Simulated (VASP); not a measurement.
# Adsorption of PH3 on the (0 1 0) face of SnS

Wanted: the adsorption energy and geometry of PH3 on the (0 1 0) face of SnS. The molecule starts over a bridge site, donor. The start is a cell from a database of measured crystal structures.

Calculated with VASP 6.6.1; RPBE with D3(BJ); plane waves and PAW (Sn, S), in the first sound run; inputs show where later runs differ.

The database entry behind the starting cell lists a temperature of 905 K, so it need not match the best structure at ambient conditions.

### 1. Set-up

The cell holds 32 atoms: 16 Sn and 16 S. Its edges and angles: a = 8.296 Å, b = 8.354 Å, c = 27.506 Å, α = 90.0°, β = 90.0°, γ = 90.0°. It derives from SnS. the (0 1 0) slab of SnS, cut from the database cell. Vacuum lies along c.

### 2. Surface relaxation

The free atoms relax, while those held by selective dynamics keep their cut positions.

File INCAR:

```
SYSTEM = SnS
PREC = Normal
ENCUT = 300
EDIFF = 1E-05
NELM = 120
ISMEAR = 0
SIGMA = 0.05
LREAL = Auto
ALGO = Fast
GGA = RP
IVDW = 12
NBANDS = 102
LORBIT = 11
LWAVE = .FALSE.
LCHARG = .FALSE.
IBRION = 2
NSW = 40
ISIF = 2
EDIFFG = -0.03
POTIM = 0.4
MAXMIX = 40
IDIPOL = 3
LDIPOL = .TRUE.
DIPOL = 0.5 0.5 0.431
```

File POSCAR:

```
SnS
1.0
    8.2960000000      0.0000000000      0.0000000000
    0.0000000000      8.3540000000      0.0000000000
    0.0000000000      0.0000000000     27.5060000000
Sn S
16 16
Selective dynamics
Direct
    0.7500000000      0.1250000000      0.2719406700  F F F
    0.7500000000      0.6250000000      0.2719406700  F F F
    0.2500000000      0.1250000000      0.2719406700  F F F
    0.2500000000      0.6250000000      0.2719406700  F F F
    0.5000000000      0.3750000000      0.3804551700  F F F
    0.5000000000      0.8750000000      0.3804551700  F F F
    0.0000000000      0.3750000000      0.3804551700  F F F
    0.0000000000      0.8750000000      0.3804551700  F F F
    0.0000000000      0.1250000000      0.4806224100  T T T
    0.0000000000      0.6250000000      0.4806224100  T T T
    0.5000000000      0.1250000000      0.4806224100  T T T
    0.5000000000      0.6250000000      0.4806224100  T T T
    0.7500000000      0.3750000000      0.5891369200  T T T
    0.7500000000      0.8750000000      0.5891369200  T T T
    0.2500000000      0.3750000000      0.5891369200  T T T
    0.2500000000      0.8750000000      0.5891369200  T T T
    0.5000000000      0.3750000000      0.2848789400  F F F
    0.5000000000      0.8750000000      0.2848789400  F F F
    0.0000000000      0.3750000000      0.2848789400  F F F
    0.0000000000      0.8750000000      0.2848789400  F F F
    0.7500000000      0.1250000000      0.3675169100  F F F
    0.7500000000      0.6250000000      0.3675169100  F F F
    0.2500000000      0.1250000000      0.3675169100  F F F
    0.2500000000      0.6250000000      0.3675169100  F F F
    0.7500000000      0.3750000000      0.4935606800  T T T
    0.7500000000      0.8750000000      0.4935606800  T T T
    0.2500000000      0.3750000000      0.4935606800  T T T
    0.2500000000      0.8750000000      0.4935606800  T T T
    0.0000000000      0.1250000000      0.5761986500  T T T
    0.0000000000      0.6250000000      0.5761986500  T T T
    0.5000000000      0.1250000000      0.5761986500  T T T
    0.5000000000      0.6250000000      0.5761986500  T T T
```

File KPOINTS:

```
Automatic mesh
0
Gamma
2 2 1
0 0 0
```

The projector-augmented-wave data sets are Sn and S (PBE family, release 64).

Run with:

```bash
$ export OMP_NUM_THREADS=5
$ mpirun -np 1 vasp_std
```

Output:

```text
[banner, memory and clock lines left out]
running    1 mpi-ranks, on    1 nodes
 distrk:  each k-point on    1 cores,    1 groups
 distr:  one band on    1 cores,    1 groups
 Offloading initialized ...    1 GPUs detected
 POSCAR found type information on POSCAR SnS
 POSCAR found :  2 types and      32 ions
|                                                                             |
|               ----> ADVICE to this user running VASP <----                  |
|                                                                             |
|     You enforced a specific xc type in the INCAR file but a different       |
|     [... a line on the potential file left out ...]
|     I HOPE YOU KNOW WHAT YOU ARE DOING!                                     |
|                                                                             |

 LDA part: xc-table for (Slater+PW92), standard interpolation
 POSCAR, INCAR and KPOINTS ok, starting setup
 FFT: planning ... GRIDC
 FFT: planning ... GRID_SOFT
 FFT: planning ... GRID
 WAVECAR not read
 entering main loop
       N       E                     dE             d eps       ncg     rms          rms(c)
DAV:   1     0.938835301541E+03    0.93884E+03   -0.39552E+04   848   0.754E+02
DAV:   2     0.291949502103E+02   -0.90964E+03   -0.87665E+03  1160   0.178E+02
DAV:   3    -0.128306006875E+03   -0.15750E+03   -0.15473E+03   976   0.766E+01
DAV:   4    -0.137627084250E+03   -0.93211E+01   -0.92556E+01  1136   0.202E+01
DAV:   5    -0.137886440344E+03   -0.25936E+00   -0.25893E+00  1040   0.351E+00    0.229E+01
RMM:   6    -0.130547544316E+03    0.73389E+01   -0.18097E+01   819   0.689E+00    0.152E+01
RMM:   7    -0.131297852734E+03   -0.75031E+00   -0.17620E+01   824   0.605E+00    0.628E+00
RMM:   8    -0.130858499679E+03    0.43935E+00   -0.51763E+00   819   0.422E+00    0.199E+00
RMM:   9    -0.130697915734E+03    0.16058E+00   -0.51470E-01   826   0.164E+00    0.427E-01
RMM:  10    -0.130707961903E+03   -0.10046E-01   -0.19511E-01   958   0.672E-01    0.493E-01
RMM:  11    -0.130692933848E+03    0.15028E-01   -0.82662E-02   836   0.499E-01    0.197E-01
RMM:  12    -0.130690637092E+03    0.22968E-02   -0.88466E-03   850   0.210E-01    0.174E-01
RMM:  13    -0.130690911148E+03   -0.27406E-03   -0.75936E-03   867   0.151E-01    0.934E-02
RMM:  14    -0.130691666303E+03   -0.75515E-03   -0.17929E-03  1008   0.682E-02    0.689E-02
RMM:  15    -0.130693217946E+03   -0.15516E-02   -0.35150E-04   838   0.389E-02    0.564E-02
RMM:  16    -0.130693475078E+03   -0.25713E-03   -0.25062E-04   826   0.275E-02    0.247E-02
RMM:  17    -0.130694098254E+03   -0.62318E-03   -0.21940E-04   859   0.242E-02    0.136E-02
RMM:  18    -0.130694217406E+03   -0.11915E-03   -0.65264E-05   683   0.127E-02    0.260E-02
RMM:  19    -0.130694285792E+03   -0.68386E-04   -0.28152E-05   558   0.960E-03    0.579E-03
RMM:  20    -0.130694358765E+03   -0.72974E-04   -0.34112E-05   586   0.930E-03    0.658E-03
RMM:  21    -0.130694393780E+03   -0.35015E-04   -0.51536E-06   466   0.434E-03    0.490E-03
RMM:  22    -0.130694421364E+03   -0.27584E-04   -0.35791E-06   382   0.314E-03    0.141E-03
RMM:  23    -0.130694439157E+03   -0.17793E-04   -0.25197E-06   367   0.280E-03    0.127E-03
RMM:  24    -0.130694450012E+03   -0.10856E-04   -0.76809E-07   219   0.190E-03    0.582E-04
RMM:  25    -0.130694452642E+03   -0.26303E-05   -0.55906E-07   237   0.197E-03
   1 F= -.16942437E+03 E0= -.16942437E+03  d E =-.169424E+03
 curvature:   0.00 expect dE= 0.000E+00 dE for cont linesearch  0.000E+00
 trial: gam= 0.00000 g(F)=  0.213E+00 g(S)=  0.000E+00 ort = 0.000E+00 (trialstep = 0.100E+01)
 search vector abs. value=  0.213E+00
 bond charge predicted
       N       E                     dE             d eps       ncg     rms          rms(c)
DAV:   1    -0.130721127434E+03   -0.26677E-01   -0.29436E+00   912   0.353E+00    0.124E+00
RMM:   2    -0.130758829492E+03   -0.37702E-01   -0.25607E-01   820   0.121E+00    0.828E-01
RMM:   3    -0.130733434003E+03    0.25395E-01   -0.14576E-01   834   0.775E-01    0.301E-01
RMM:   4    -0.130740546864E+03   -0.71129E-02   -0.27825E-02   852   0.379E-01    0.213E-01
RMM:   5    -0.130739581684E+03    0.96518E-03   -0.56476E-03   891   0.171E-01    0.940E-02
RMM:   6    -0.130740899504E+03   -0.13178E-02   -0.29028E-03   941   0.976E-02    0.131E-01
RMM:   7    -0.130741121842E+03   -0.22234E-03   -0.82739E-03   947   0.139E-01    0.184E-01
RMM:   8    -0.130740580806E+03    0.54104E-03   -0.17836E-03   816   0.765E-02    0.325E-02
RMM:   9    -0.130740647963E+03   -0.67157E-04   -0.66259E-04   896   0.422E-02    0.322E-02
RMM:  10    -0.130740647248E+03    0.71497E-06   -0.53184E-05   656   0.153E-02
   2 F= -.16961280E+03 E0= -.16961280E+03  d E =-.188429E+00
[... from here on, the cycles between the ionic steps are left out ...]
   3 F= -.16980110E+03 E0= -.16980110E+03  d E =-.376723E+00
   4 F= -.16980418E+03 E0= -.16980418E+03  d E =-.379802E+00
   5 F= -.16991275E+03 E0= -.16991275E+03  d E =-.108576E+00
   6 F= -.17019664E+03 E0= -.17019664E+03  d E =-.392465E+00
   7 F= -.17055360E+03 E0= -.17055360E+03  d E =-.749420E+00
   8 F= -.17012591E+03 E0= -.17012591E+03  d E =-.321738E+00
   9 F= -.17060493E+03 E0= -.17060493E+03  d E =-.800753E+00
  10 F= -.17083679E+03 E0= -.17083679E+03  d E =-.231862E+00
  11 F= -.17101188E+03 E0= -.17101188E+03  d E =-.406956E+00
  12 F= -.17115175E+03 E0= -.17115175E+03  d E =-.139867E+00
  13 F= -.17146258E+03 E0= -.17146258E+03  d E =-.450696E+00
  14 F= -.17148738E+03 E0= -.17148738E+03  d E =-.475495E+00
  15 F= -.17158971E+03 E0= -.17158971E+03  d E =-.577828E+00
  16 F= -.17165951E+03 E0= -.17165951E+03  d E =-.697990E-01
  17 F= -.17166149E+03 E0= -.17166149E+03  d E =-.717811E-01
  18 F= -.17166155E+03 E0= -.17166155E+03  d E =-.718332E-01
 curvature:  -1.27 expect dE=-0.121E-02 dE for cont linesearch -0.819E-05
 ZBRENT: bracketing found
 ZBRENT: accuracy reached
 trial: gam= 0.06046 g(F)=  0.955E-03 g(S)=  0.000E+00 ort =-0.897E-03 (trialstep = 0.150E+01)
 search vector abs. value=  0.130E-02
 bond charge predicted
       N       E                     dE             d eps       ncg     rms          rms(c)
DAV:   1    -0.128299033267E+03    0.19198E-01   -0.56200E-02   860   0.505E-01    0.169E-01
RMM:   2    -0.128299232165E+03   -0.19890E-03   -0.41914E-03   812   0.165E-01    0.899E-02
RMM:   3    -0.128299420036E+03   -0.18787E-03   -0.26071E-03   869   0.982E-02    0.138E-01
RMM:   4    -0.128299366329E+03    0.53707E-04   -0.26858E-04   805   0.441E-02    0.592E-02
RMM:   5    -0.128299371384E+03   -0.50548E-05   -0.99258E-05   725   0.224E-02
  19 F= -.17166242E+03 E0= -.17166242E+03  d E =-.875055E-03
 trial-energy change:   -0.000875  1 .order   -0.000799   -0.001346   -0.000252
 step:   1.7275(harm=  1.8393)  dis= 0.00211  next Energy=  -171.662441 (dE=-0.895E-03)
 reached required accuracy - stopping structural energy minimisation
```

Elapsed: 10 min, on 1 × NVIDIA H100 80GB HBM3, 81559 MiB with 1 MPI rank of AMD EPYC 7R13 (Zen 3), card shared with another run, shared host; peak memory 2 GiB.

Lines that name or quote the potential files are left out of all logs, and their timing lines are given in words.

Parts of OUTCAR (step 2):

```text
ion  position               nearest neighbor table
   1  0.750  0.125  0.272-  21 2.63  18 2.96  19 2.96  20 2.96  17 2.96
   2  0.750  0.625  0.272-  22 2.63  18 2.96  19 2.96  20 2.96  17 2.96
   3  0.250  0.125  0.272-  23 2.63  18 2.96  19 2.96  20 2.96  17 2.96
   4  0.250  0.625  0.272-  24 2.63  18 2.96  19 2.96  20 2.96  17 2.96
   5  0.500  0.375  0.380-  17 2.63  21 2.96  22 2.96  23 2.96  24 2.96  12 3.46  11 3.46
   6  0.500  0.875  0.380-  18 2.63  21 2.96  22 2.96  23 2.96  24 2.96  12 3.46  11 3.46
   7  0.000  0.375  0.380-  19 2.63  21 2.96  22 2.96  23 2.96  24 2.96  10 3.46   9 3.46
   8  0.000  0.875  0.380-  20 2.63  21 2.96  22 2.96  23 2.96  24 2.96  10 3.46   9 3.46
   9  0.000  0.125  0.481-  29 2.63  26 2.96  27 2.96  28 2.96  25 2.96   8 3.46   7 3.46
  10  0.000  0.625  0.481-  30 2.63  26 2.96  27 2.96  28 2.96  25 2.96   8 3.46   7 3.46
  11  0.500  0.125  0.481-  31 2.63  26 2.96  27 2.96  28 2.96  25 2.96   6 3.46   5 3.46
  12  0.500  0.625  0.481-  32 2.63  26 2.96  27 2.96  28 2.96  25 2.96   6 3.46   5 3.46
  13  0.750  0.375  0.589-  25 2.63  29 2.96  30 2.96  31 2.96  32 2.96
  14  0.750  0.875  0.589-  26 2.63  29 2.96  30 2.96  31 2.96  32 2.96
  15  0.250  0.375  0.589-  27 2.63  29 2.96  30 2.96  31 2.96  32 2.96
  16  0.250  0.875  0.589-  28 2.63  29 2.96  30 2.96  31 2.96  32 2.96
  17  0.500  0.375  0.285-   5 2.63   2 2.96   3 2.96   4 2.96   1 2.96
  18  0.500  0.875  0.285-   6 2.63   2 2.96   3 2.96   4 2.96   1 2.96
  19  0.000  0.375  0.285-   7 2.63   2 2.96   3 2.96   4 2.96   1 2.96
  20  0.000  0.875  0.285-   8 2.63   2 2.96   3 2.96   4 2.96   1 2.96
  21  0.750  0.125  0.368-   1 2.63   5 2.96   6 2.96   7 2.96   8 2.96
  22  0.750  0.625  0.368-   2 2.63   5 2.96   6 2.96   7 2.96   8 2.96
  23  0.250  0.125  0.368-   3 2.63   5 2.96   6 2.96   7 2.96   8 2.96
  24  0.250  0.625  0.368-   4 2.63   5 2.96   6 2.96   7 2.96   8 2.96
  25  0.750  0.375  0.494-  13 2.63  10 2.96  11 2.96  12 2.96   9 2.96
  26  0.750  0.875  0.494-  14 2.63  10 2.96  11 2.96  12 2.96   9 2.96
  27  0.250  0.375  0.494-  15 2.63  10 2.96  11 2.96  12 2.96   9 2.96
  28  0.250  0.875  0.494-  16 2.63  10 2.96  11 2.96  12 2.96   9 2.96
  29  0.000  0.125  0.576-   9 2.63  13 2.96  14 2.96  15 2.96  16 2.96
  30  0.000  0.625  0.576-  10 2.63  13 2.96  14 2.96  15 2.96  16 2.96
  31  0.500  0.125  0.576-  11 2.63  13 2.96  14 2.96  15 2.96  16 2.96
  32  0.500  0.625  0.576-  12 2.63  13 2.96  14 2.96  15 2.96  16 2.96

  LATTYP: Found a simple orthorhombic cell.
 ALAT       =     8.2960000000
 B/A-ratio  =     1.0069913211
 C/A-ratio  =     3.3155737705

 Subroutine GETGRP returns: Found  8 space group operations
 (whereof  2 operations were pure point group operations)

The static configuration has the point symmetry C_1h.
 The point group associated with its full space group is D_2h.

 Found      4 irreducible k-points:

   k-points           NKPTS =      4   k-points in BZ     NKDIM =      4   number of bands    NBANDS=    102

   dimension x,y,z NGX =    36 NGY =   36 NGZ =  120
   dimension x,y,z NGXF=    72 NGYF=   72 NGZF=  240

   ENCUT  =  300.0 eV  22.05 Ry    4.70 a.u.  11.72 11.80 38.85*2*pi/ulx,y,z

   NELECT =     160.0000    total number of electrons

 k-points in reciprocal lattice and weights: Automatic mesh
   0.00000000  0.00000000  0.00000000       0.250
   0.50000000  0.00000000  0.00000000       0.250
   0.00000000  0.50000000  0.00000000       0.250
   0.50000000  0.50000000  0.00000000       0.250

 Edisp (eV)  -43.34331

 dipolmoment           0.000000      0.000000     -0.006846 electrons x Angstroem

 average (electrostatic) potential at core
       1 -50.0003       2 -50.0003       3 -50.0003       4 -50.0003       5 -50.0736
       6 -50.0736       7 -50.0736       8 -50.0736       9 -50.2503      10 -50.2503
      11 -50.2503      12 -50.2503      13 -50.1492      14 -50.1492      15 -50.1492
      16 -50.1492      17 -91.6767      18 -91.6767      19 -91.6767      20 -91.6767
      21 -91.8300      22 -91.8300      23 -91.8300      24 -91.8300      25 -92.2808
      26 -92.2808      27 -92.2808      28 -92.2808      29 -92.1276      30 -92.1276
      31 -92.1276      32 -92.1276

 E-fermi :  -0.6048

 k-point     1 :       0.0000    0.0000    0.0000
  band No.  band energies     occupation
    ...
     76      -1.1672      2.00000
     77      -1.0598      2.00000
     78      -0.9387      2.00000
     79      -0.9251      2.00000
     80      -0.8496      2.00000
     81      -0.0381      0.00000
     82       0.5910      0.00000
     83       0.6466      0.00000
     84       0.6896      0.00000
     85       0.8743      0.00000
    ...

 k-point     2 :       0.5000    0.0000    0.0000
  band No.  band energies     occupation
    ...
     76      -1.6493      2.00000
     77      -1.3745      2.00000
     78      -1.3745      2.00000
     79      -1.2676      2.00000
     80      -1.2676      2.00000
     81       1.0484      0.00000
     82       1.0484      0.00000
     83       1.3104      0.00000
     84       1.3104      0.00000
     85       1.3340      0.00000
    ...

 k-point     3 :       0.0000    0.5000    0.0000
  band No.  band energies     occupation
    ...
     76      -1.7465      2.00000
     77      -1.2062      2.00000
     78      -1.2062      2.00000
     79      -1.0047      2.00000
     80      -1.0047      2.00000
     81       0.5260      0.00000
     82       0.5260      0.00000
     83       1.3274      0.00000
     84       1.3274      0.00000
     85       1.5921      0.00000
    ...

 Edisp (eV)  -43.36305

  Total     -53.23874   -51.42244   -15.94532     0.00000     0.00000     0.00000
  in kB     -44.74533   -43.21879   -13.40149     0.00000     0.00000     0.00000
  external pressure =      -33.79 kB  Pullay stress =        0.00 kB

  energy-cutoff  :      300.00
  volume of cell :     1906.30
      direct lattice vectors                 reciprocal lattice vectors
     8.296000000  0.000000000  0.000000000     0.120540019  0.000000000  0.000000000
     0.000000000  8.354000000  0.000000000     0.000000000  0.119703136  0.000000000
     0.000000000  0.000000000 27.506000000     0.000000000  0.000000000  0.036355704

 POSITION                                       TOTAL-FORCE (eV/Angst)
 -----------------------------------------------------------------------------------
      6.22200      1.04425      7.48000         0.000000     -0.000000      0.935954
      6.22200      5.22125      7.48000         0.000000     -0.000000      0.935954
      2.07400      1.04425      7.48000         0.000000     -0.000000      0.935954
      2.07400      5.22125      7.48000         0.000000     -0.000000      0.935954
      4.14800      3.13275     10.46480         0.000000     -0.000000     -1.080766
      4.14800      7.30975     10.46480         0.000000     -0.000000     -1.080766
      0.00000      3.13275     10.46480         0.000000     -0.000000     -1.080766
      0.00000      7.30975     10.46480         0.000000     -0.000000     -1.080766
      0.00000      1.04425     12.77174         0.000000      0.000000     -0.029191
      0.00000      5.22125     12.77174        -0.000000      0.000000     -0.029191
      4.14800      1.04425     12.77174         0.000000      0.000000     -0.029191
      4.14800      5.22125     12.77174         0.000000      0.000000     -0.029191
      6.22200      3.13275     15.36407         0.000000      0.000000     -0.011712
      6.22200      7.30975     15.36407         0.000000      0.000000     -0.011712
      2.07400      3.13275     15.36407         0.000000      0.000000     -0.011712
      2.07400      7.30975     15.36407         0.000000      0.000000     -0.011712
      4.14800      3.13275      7.83588         0.000000      0.000000      0.351315
      4.14800      7.30975      7.83588         0.000000      0.000000      0.351315
      0.00000      3.13275      7.83588         0.000000      0.000000      0.351315
      0.00000      7.30975      7.83588         0.000000      0.000000      0.351315
      6.22200      1.04425     10.10892         0.000000      0.000000     -0.151937
      6.22200      5.22125     10.10892         0.000000     -0.000000     -0.151937
      2.07400      1.04425     10.10892         0.000000     -0.000000     -0.151937
      2.07400      5.22125     10.10892         0.000000     -0.000000     -0.151937
      6.22200      3.13275     12.86426         0.000000     -0.000000     -0.015241
      6.22200      7.30975     12.86426         0.000000      0.000000     -0.015241
      2.07400      3.13275     12.86426         0.000000      0.000000     -0.015241
      2.07400      7.30975     12.86426         0.000000      0.000000     -0.015241
      0.00000      1.04425     15.28824         0.000000      0.000000      0.001577
      0.00000      5.22125     15.28824         0.000000     -0.000000      0.001577
      4.14800      1.04425     15.28824        -0.000000     -0.000000      0.001577
      4.14800      5.22125     15.28824         0.000000     -0.000000      0.001577
 -----------------------------------------------------------------------------------
    total drift:                                0.000000     -0.000000     -0.165699

  FREE ENERGIE OF THE ION-ELECTRON SYSTEM (eV)
  ---------------------------------------------------
  free  energy   TOTEN  =      -171.6624206621 eV

  energy  without entropy=     -171.6624206621  energy(sigma->0) =     -171.66242066

 reached required accuracy - stopping structural energy minimisation

 vacuum level on the upper side and lower side of the slab         3.505         3.505

 total charge
# of ion       s       p       d       tot
------------------------------------------
    1        1.613   0.950   0.119   2.682
    2        1.613   0.950   0.119   2.682
    3        1.613   0.950   0.119   2.682
    4        1.613   0.950   0.119   2.682
    5        1.592   1.033   0.167   2.793
    6        1.592   1.033   0.167   2.793
    7        1.592   1.033   0.167   2.793
    8        1.592   1.033   0.167   2.793
    9        1.590   1.099   0.184   2.872
   10        1.590   1.099   0.184   2.872
   11        1.590   1.099   0.184   2.872
   12        1.590   1.099   0.184   2.872
   13        1.615   1.033   0.145   2.793
   14        1.615   1.033   0.145   2.793
   15        1.615   1.033   0.145   2.793
   16        1.615   1.033   0.145   2.793
   17        1.355   2.342   0.000   3.697
   18        1.355   2.342   0.000   3.697
   19        1.355   2.342   0.000   3.697
   20        1.355   2.342   0.000   3.697
   21        1.358   2.342   0.000   3.700
   22        1.358   2.342   0.000   3.700
   23        1.358   2.342   0.000   3.700
   24        1.358   2.342   0.000   3.700
   25        1.364   2.356   0.000   3.720
   26        1.364   2.356   0.000   3.720
   27        1.364   2.356   0.000   3.720
   28        1.364   2.356   0.000   3.720
   29        1.361   2.351   0.000   3.711
   30        1.361   2.351   0.000   3.711
   31        1.361   2.351   0.000   3.711
   32        1.361   2.351   0.000   3.711
--------------------------------------------------
tot         47.394  54.018   2.463 103.875

[... 1 further part left out ...]
```

The gap is read on the k-mesh alone, so it is an upper bound where the band edges lie off the mesh. The PAW data sets were made with PBE, which is usual practice but a small mismatch for other functionals. The data set Sn keeps the semicore shell frozen, which is cheaper and a little less accurate. The run keeps the 4 symmetry operations of its start, so it cannot find a distortion of lower symmetry.

(Continued in part 2 of 5.)

[Lines on the potential files, build, host, timing and source positions are cut from VASP's logs without a mark.]

[Logs are printed without paths, hosts, clocks, repeated set-up lines and the standing remarks that a program may print on its own settings, such as how far it seeks lower states.]

[Hosts, paths, dates, database ids (printed as entryN), source tags and the programs' standing remarks are cut or masked in the printed files.]

[Runs that stopped without an error message from VASP are left out.]

[In band tables of VASP the shares of atoms and orbitals are scaled to a sum of 1 inside the atoms' spheres.]
